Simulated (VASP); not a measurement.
# CdAg (P4/mmm) in VASP: notebook, part 2 of 2

VASP 6.6.1. Earlier steps stand in the parts before.

### 5 Single point, PBEsol (strain -0.0050 x Voigt [0, 0, 1, 0, 0, 0])

INCAR

```
SYSTEM = CdAg
ALGO = Fast
EDIFF = 1E-7
ENCUT = 520
GGA = PS
ISIF = 2
ISMEAR = 0
LASPH = .TRUE.
LCHARG = .FALSE.
LREAL = .FALSE.
LWAVE = .FALSE.
NBANDS = 18
NELM = 60
PREC = Accurate
SIGMA = 0.15
```

KPOINTS

```
k-points
0
G
  14 14 14
  0 0 0
```

POSCAR

```
CdAg
1.0
    3.3300000000      0.0000000000      0.0000000000
    0.0000000000      3.3300000000      0.0000000000
    0.0000000000      0.0000000000      3.3133500000
Cd Ag
1 1
Direct
    0.5000000000      0.5000000000      0.5000000000
    0.0000000000      0.0000000000      0.0000000000
```

Potentials or basis: VASP PAW PBE potentials, release 64 (Cd, Ag).

Run with:

```
$ cat potpaw_PBE.64/Cd/POTCAR potpaw_PBE.64/Ag/POTCAR > POTCAR
$ mpirun -np 1 vasp_std > vasp.out
```

OUTCAR:

```text
SYSTEM = CdAg
   EDIFF = 1E-7
   ENCUT = 520
   GGA = PS
   ISIF = 2
   ISMEAR = 0
   LASPH = .TRUE.
   LREAL = .FALSE.
   NELM = 60
   PREC = Accurate

 ion  position               nearest neighbor table
   1  0.500  0.500  0.500-   2 2.88   2 2.88   2 2.88   2 2.88   2 2.88   2 2.88   2 2.88   2 2.88

   2  0.000  0.000  0.000-   1 2.88   1 2.88   1 2.88   1 2.88   1 2.88   1 2.88   1 2.88   1 2.88

  LATTYP: Found a simple tetragonal cell.
 ALAT       =     3.3300000000
 C/A-ratio  =     0.9950000000

  Lattice vectors:

 A1 = (   3.3300000000,   0.0000000000,   0.0000000000)
 A2 = (   0.0000000000,   3.3300000000,   0.0000000000)
 A3 = (   0.0000000000,   0.0000000000,   3.3133500000)

Analysis of symmetry for initial positions (statically):
=====================================================================
 Subroutine PRICEL returns:
 Original cell was already a primitive cell.

 Routine SETGRP: Setting up the symmetry group for a
 simple tetragonal supercell.

 Subroutine GETGRP returns: Found 16 space group operations
 (whereof 16 operations were pure point group operations)
 out of a pool of 16 trial point group operations.

The static configuration has the point symmetry D_4h.

Analysis of symmetry for dynamics (positions and initial velocities):
=====================================================================
 Subroutine PRICEL returns:
 Original cell was already a primitive cell.

 Routine SETGRP: Setting up the symmetry group for a
 simple tetragonal supercell.

 Subroutine GETGRP returns: Found 16 space group operations
 (whereof 16 operations were pure point group operations)
 out of a pool of 16 trial point group operations.

The dynamic configuration has the point symmetry D_4h.

 Subroutine INISYM returns: Found 16 space group operations
 (whereof 16 operations are pure point group operations),
 and found     1 'primitive' translations

----------------------------------------------------------------------------------------

                                     Primitive cell

[... 105 lines left out ...]
   ISMEAR =     0;   SIGMA  =   0.15  broadening in eV -4-tet -1-fermi 0-gaus
   EFERMI_NEDOS =   21; number of points for ismear=-14 and -15
   IALGO  =     68    algorithm
   IMIX   =      4    mixing-type and parameters
     AMIX     =   0.40;   BMIX     =  1.00
     AMIX_MAG =   1.60;   BMIX_MAG =  1.00
  volume/ion in A,a.u.               =      18.37       123.97
  Fermi-wavevector in a.u.,A,eV,Ry     =   1.400443  2.646454 26.684308  1.961241
  Thomas-Fermi vector in A             =   2.523403
   LORBIT       =      0    0 simple, 1 ext, 2 COOP (PROOUT), +10 PAW based schemes
   GGA     = PS    functional components
   LHFCALC =     F    Hartree Fock is set to
   AEXX    =    0.0000 exact exchange contribution
   IVDW    =     0    specifies the selected vdW correction
   LEPSILON=     F    determine dielectric tensor
   LRPA    =     F    only Hartree local field effects (RPA)
 non-spin polarized calculation
 RMM-DIIS sequential band-by-band and
 Gauss-broadening in eV      SIGMA  =   0.15
  energy-cutoff  :      520.00
  volume of cell :       36.74
 maximum number of plane-waves:      1013
 NGX is ok and might be reduce to    28
   NGX = 13   NGY = 13   NGZ = 13

 number of electron      22.9999999 magnetization

 Free energy of the ion-electron system (eV)
  ---------------------------------------------------
  ext. energy  EPLUGINS =         0.00000000
  ---------------------------------------------------
  free energy    TOTEN  =        -4.65602152 eV

  energy without entropy =       -4.65118155  energy(sigma->0) =       -4.65360153

 E-fermi :   5.7319     XC(G=0): -12.0535

 val. band max:        5.6827547654   @ k =   0.2857   0.0000   0.0000
 cond. band min:       5.7476699032   @ k =   0.5000   0.5000   0.2143
 fundamental gap:      0.0649151379
 Fermi energy:         5.7319420830

 k-point     1 :       0.0000    0.0000    0.0000
  band No.  band energies     occupation
      1      -3.6882      2.00000
      2      -3.6832      2.00000
      3      -3.1589      2.00000
      4      -2.9686      2.00000
      5      -2.9598      2.00000
      6      -2.9598      2.00000
[... 481 lines left out ...]
      5      -2.9905      2.00000
      6      -0.6464      2.00000
[... 10 lines left out ...]
     17      19.0292      0.00000
     18      19.4047      0.00000

 [... further k-points ...]
[... 5 lines left out ...]
  --------------------------------------------------------------------------------------
  -------------------------------------------------------------------------------------
  Total       -0.2401680     -0.2401680     -0.2298189      0.0000000     -0.0000000      0.0000000
  in kB      -10.4729706    -10.4729706    -10.0216793      0.0000000     -0.0000000      0.0000000
  external PRESSURE =     -10.3225402 kB  Pullay stress =       0.0000000 kB

 VOLUME and BASIS-vectors are now :
 -----------------------------------------------------------------------------
  energy-cutoff  :      520.00
  volume of cell :       36.74
      direct lattice vectors                 reciprocal lattice vectors
     3.330000000  0.000000000  0.000000000     0.300300300  0.000000000  0.000000000
     0.000000000  3.330000000  0.000000000     0.000000000  0.300300300  0.000000000
     0.000000000  0.000000000  3.313350000     0.000000000  0.000000000  0.301809347

 POSITION                                       TOTAL-FORCE (eV/Angst)
 -----------------------------------------------------------------------------------
      1.66500      1.66500      1.65667         0.000000      0.000000      0.000000
      0.00000      0.00000      0.00000         0.000000      0.000000      0.000000
 -----------------------------------------------------------------------------------
    total drift:                                0.000000      0.000000      0.000000

  FREE ENERGIE OF THE ION-ELECTRON SYSTEM (eV)
  ---------------------------------------------------
  free  energy   TOTEN  =        -4.6560215151 eV

  energy  without entropy=       -4.6511815497  energy(sigma->0) =       -4.65360153
```

stdout:

```text
POSCAR found type information on POSCAR CdAg
 POSCAR found :  2 types and       2 ions
 scaLAPACK will be used
 -----------------------------------------------------------------------------
|                                                                             |
|                                                                             |
|     You enforced a specific xc type in the INCAR file but a different       |
|     I HOPE YOU KNOW WHAT YOU ARE DOING!                                     |
|                                                                             |
 -----------------------------------------------------------------------------

 LDA part: xc-table for (Slater+PW92), standard interpolation
 POSCAR, INCAR and KPOINTS ok, starting setup
 FFT: planning ... GRIDC
 FFT: planning ... GRID_SOFT
 FFT: planning ... GRID
 WAVECAR not read
 entering main loop
```

Run time: 4 min. Hardware: 1 thread of Intel Xeon 8259CL, shared host; peak memory 0.32 GiB.

Results:

```
Free energy            : -4.6560 eV
Pressure               : -1.0 GPa
Band gap on the k mesh : zero (an odd number of electrons rules out a gap without spin polarisation)
```

Levels at points of the mesh, in eV from the Fermi level:
| k point | band 10 | band 11 | band 12 | band 13 | band 14 | band 15 |
| --- | --- | --- | --- | --- | --- | --- |
| (0.00, 0.00, 0.00) | -4.32 | -4.32 | 4.96 | 4.96 | 5.10 | 9.63 |
| (0.50, 0.00, 0.00) | -4.77 | -4.49 | -2.91 | 10.28 | 10.41 | 10.66 |
| (0.50, 0.50, 0.00) | -4.08 | -1.52 | -1.52 | 1.37 | 1.82 | 11.35 |
| (0.00, 0.00, 0.50) | -4.72 | -4.50 | -2.86 | 10.33 | 10.33 | 10.70 |
| (0.50, 0.00, 0.50) | -4.07 | -1.50 | -1.49 | 1.42 | 1.87 | 11.25 |
| (0.50, 0.50, 0.50) | -4.04 | 2.37 | 4.12 | 4.14 | 4.14 | 4.26 |

Caveat: the cell differs from its parent crystal (strain -0.0050 x Voigt [0, 0, 1, 0, 0, 0]); the PAW data sets were made with another functional, which shifts forces and pressure a little.

### 6 Summary

| cell | further INCAR settings | gap on the mesh (eV) | pressure (GPa) |
| --- | --- | --- | --- |
| a = 3.330, b = 3.330, c = 3.263 Å, 2 atoms | ALGO = Fast; EDIFF = 1e-07; NBANDS = 18 | none | 0.4 |
| a = 3.330, b = 3.330, c = 3.280 Å, 2 atoms | ALGO = Fast; EDIFF = 1e-06; NBANDS = 18 | none | -0.1 |
| a = 3.330, b = 3.330, c = 3.297 Å, 2 atoms | ALGO = Fast; EDIFF = 1e-07; NBANDS = 18 | none | -0.6 |
| a = 3.330, b = 3.330, c = 3.313 Å, 2 atoms | ALGO = Fast; EDIFF = 1e-07; NBANDS = 18 | none | -1.0 |

Alike in all rows: task single point; level PBEsol; potentials or basis VASP PAW PBE potentials, release 64 (Cd, Ag); no spin polarisation; k mesh 14 × 14 × 14; cutoff (eV) 520; smearing gaussian 0.15 eV.

Caveats: the PAW data sets were made with another functional, which shifts forces and pressure a little.

Absolute energies hang on the potentials; compare differences alone.

The gap in the log of VASP goes by the Fermi energy; the results here count the filled bands.